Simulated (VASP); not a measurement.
# YTe (Fm-3m) in VASP: notebook, part 2 of 2

VASP 6.6.1. The steps go on from the part before.

## Step 3: Single point, LDA (volume scaled by 0.4)

The input, INCAR:

```
PREC = Accurate
ENCUT = 520
EDIFF = 1E-6
ISMEAR = -1
SIGMA = 0.05
LREAL = F
LASPH = T
NELM = 80
ALGO = Normal
ISIF = 2
LWAVE = F
LCHARG = F
NBANDS = 16
```

The input, KPOINTS:

```
regular mesh
0
Gamma
  10 10 10
```

The input, POSCAR:

```
YTe
1.0
    0.0000000000      2.2398911512      2.2398911512
    2.2398911512      0.0000000000      2.2398911512
    2.2398911512      2.2398911512      0.0000000000
Y Te
1 1
Direct
    0.5000000000      0.5000000000      0.5000000000
    0.0000000000      0.0000000000      0.0000000000
```

Potentials or basis: VASP PAW LDA potentials, release 64 (Y_sv, Te).

Command:

```console
$ cat potpaw_LDA.64/Y_sv/POTCAR potpaw_LDA.64/Te/POTCAR > POTCAR
$ mpirun -np 1 vasp_std > vasp.out
```

OUTCAR:

```text
PREC = Accurate
   ENCUT = 520
   EDIFF = 1E-6
   ISMEAR = -1
   LREAL = F
   LASPH = T
   NELM = 80
   ISIF = 2

 ion  position               nearest neighbor table
   1  0.500  0.500  0.500-   2 2.24   2 2.24   2 2.24   2 2.24   2 2.24   2 2.24   2 3.88   2 3.88
                             2 3.88   2 3.88   2 3.88
   2  0.000  0.000  0.000-   1 2.24   1 2.24   1 2.24   1 2.24   1 2.24   1 2.24   1 3.88   1 3.88
                             1 3.88   1 3.88   1 3.88

  LATTYP: Found a face centered cubic cell.
 ALAT       =     4.4797823024

  Lattice vectors:

[... 627 lines left out ...]
      5       4.7251      2.00000
      6      12.7614      2.00000
[... 8 lines left out ...]
     15      31.1999      0.00000
     16      31.6341      0.00000

 [... further k-points ...]
[... 5 lines left out ...]
  --------------------------------------------------------------------------------------
  -------------------------------------------------------------------------------------
  Total       56.2802517     56.2802517     56.2802517      0.0000000     -0.0000000      0.0000000
  in kB     4011.9533628   4011.9533628   4011.9533628      0.0000000     -0.0000000      0.0000000
  external PRESSURE =    4011.9533628 kB  Pullay stress =       0.0000000 kB

 VOLUME and BASIS-vectors are now :
 -----------------------------------------------------------------------------
  energy-cutoff  :      520.00
  volume of cell :       22.48
      direct lattice vectors                 reciprocal lattice vectors
     0.000000000  2.239891151  2.239891151    -0.223225133  0.223225133  0.223225133
     2.239891151  0.000000000  2.239891151     0.223225133 -0.223225133  0.223225133
     2.239891151  2.239891151  0.000000000     0.223225133  0.223225133 -0.223225133

 POSITION                                       TOTAL-FORCE (eV/Angst)
 -----------------------------------------------------------------------------------
      2.23989      2.23989      2.23989        -0.000000     -0.000000      0.000000
      0.00000      0.00000      0.00000         0.000000      0.000000      0.000000
 -----------------------------------------------------------------------------------
    total drift:                               -0.000000     -0.000000      0.000000

  FREE ENERGIE OF THE ION-ELECTRON SYSTEM (eV)
  ---------------------------------------------------
  free  energy   TOTEN  =         5.6679894620 eV

  energy  without entropy=        5.6743785438  energy(sigma->0) =        5.67118400
```

stdout:

```text
POSCAR found type information on POSCAR Y Te
 POSCAR found :  2 types and       2 ions
 scaLAPACK will be used
 LDA part: xc-table for (Slater(with rela. corr.)+CA(PZ))
 , standard interpolation
 POSCAR, INCAR and KPOINTS ok, starting setup
 FFT: planning ... GRIDC
 FFT: planning ... GRID_SOFT
 FFT: planning ... GRID
 WAVECAR not read
 entering main loop
```

It took 12 s on 1 thread of Intel Xeon Platinum 8488C (Sapphire Rapids), shared host; peak memory 0.15 GiB.

Results:

```
Free energy : 5.6680 eV
Pressure    : 401.2 GPa
```

Levels at points of the mesh, in eV from the Fermi level:
| k point | band 5 | band 6 | band 7 | band 8 | band 9 | band 10 | band 11 | band 12 | band 13 | band 14 |
| --- | --- | --- | --- | --- | --- | --- | --- | --- | --- | --- |
| (0.00, 0.00, 0.00) | -16.36 | -2.28 | -2.28 | -2.28 | 0.73 | 0.73 | 0.94 | 0.94 | 0.94 | 2.98 |
| (0.50, 0.00, 0.00) | -10.53 | -8.34 | -7.15 | -7.15 | 2.62 | 2.62 | 3.15 | 5.76 | 8.53 | 8.53 |
| (0.50, 0.50, 0.00) | -15.67 | -6.41 | -3.08 | -0.20 | -0.20 | 3.43 | 5.56 | 5.56 | 8.95 | 10.94 |

Caveat: spin-orbit coupling is left out, which moves the levels of the heavy elements.

## Step 4: Single point, LDA (volume scaled by 0.75)

The input, INCAR:

```
ALGO = Normal ; EDIFF = 1E-7
ENCUT = 520 ; ISIF = 2
ISMEAR = -1 ; LASPH = True
LCHARG = False ; LREAL = False
LWAVE = False ; NBANDS = 16
NELM = 60 ; PREC = Accurate
SIGMA = 0.05
```

The input, KPOINTS:

```
k-points
0
Gamma
  10 10 10
```

The input, POSCAR:

```
YTe
1.0
    0.0000000000      2.7620233011      2.7620233011
    2.7620233011      0.0000000000      2.7620233011
    2.7620233011      2.7620233011      0.0000000000
Y Te
1 1
Direct
    0.5000000000      0.5000000000      0.5000000000
    0.0000000000      0.0000000000      0.0000000000
```

Command:

```console
$ cat potpaw_LDA.64/Y_sv/POTCAR potpaw_LDA.64/Te/POTCAR > POTCAR
$ mpirun -np 1 vasp_std > vasp.out
```

Run time: 34 s. Hardware: 1 thread of Intel Xeon Platinum 8488C (Sapphire Rapids), shared host; peak memory 0.19 GiB.

It converged, with:

* Free energy: -12.5224 eV
* Pressure: 33.9 GPa

Levels at points of the mesh, in eV from the Fermi level:
| k point | band 7 | band 8 | band 9 | band 10 | band 11 | band 12 |
| --- | --- | --- | --- | --- | --- | --- |
| (0.00, 0.00, 0.00) | -1.62 | -1.62 | -0.60 | -0.60 | -0.60 | 0.48 |
| (0.50, 0.00, 0.00) | -4.82 | -4.82 | 2.15 | 2.32 | 2.32 | 2.81 |
| (0.50, 0.50, 0.00) | -3.03 | -3.03 | -2.87 | 1.82 | 3.07 | 3.56 |

Caveat: spin-orbit coupling is left out, which moves the levels of the heavy elements.

## Step 5: Single point, LDA (volume scaled by 0.85)

The input, INCAR:

```
SYSTEM = YTe
PREC = Accurate
ENCUT = 520
EDIFF = 1E-7
ISMEAR = -1
SIGMA = 0.05
LREAL = .FALSE.
LASPH = .TRUE.
NELM = 80
ALGO = Normal
ISIF = 2
LWAVE = .FALSE.
LCHARG = .FALSE.
GGA = CA
NBANDS = 16
```

The input, KPOINTS:

```
Automatic mesh
0
G
  10 10 10
  0 0 0
```

The input, POSCAR:

```
YTe
1.0
    0.0000000000      2.8796954410      2.8796954410
    2.8796954410      0.0000000000      2.8796954410
    2.8796954410      2.8796954410      0.0000000000
Y Te
1 1
Direct
    0.5000000000      0.5000000000      0.5000000000
    0.0000000000      0.0000000000      0.0000000000
```

Command:

```console
$ cat potpaw_LDA.64/Y_sv/POTCAR potpaw_LDA.64/Te/POTCAR > POTCAR
$ mpirun -np 1 vasp_std > vasp.out
```

Run time: 34 s. Hardware: 1 thread of Intel Xeon Platinum 8488C (Sapphire Rapids), shared host; peak memory 0.19 GiB.

Results (log left out):

```
Free energy : -13.3224 eV
Pressure    : 13.7 GPa
```

Levels at points of the mesh, in eV from the Fermi level:
```csv
k point,band 7,band 8,band 9,band 10,band 11,band 12
"(0.00, 0.00, 0.00)",-1.93,-1.93,-0.46,-0.46,-0.46,0.39
"(0.50, 0.00, 0.00)",-4.54,-4.54,1.90,2.06,2.06,2.37
"(0.50, 0.50, 0.00)",-3.23,-3.23,-2.45,1.54,2.28,3.09
```

Caveat: spin-orbit coupling is left out, which moves the levels of the heavy elements.

## Step 6: The runs side by side

```csv
cell,gap on the mesh (eV),pressure (GPa)
"a = 3.168 Å, angles 60.0°, 2 atoms",none,401.2
"a = 3.906 Å, angles 60.0°, 2 atoms",none,33.9
"a = 4.073 Å, angles 60.0°, 2 atoms",none,13.7
```

Alike in all rows: task single point; level LDA; potentials or basis VASP PAW LDA potentials, release 64 (Y_sv, Te); no spin polarisation; k mesh 10 × 10 × 10; cutoff (eV) 520; smearing fermi-dirac 0.05 eV.

Caveats: spin-orbit coupling is left out, which moves the levels of the heavy elements.

Absolute energies hang on the potentials; compare differences alone.
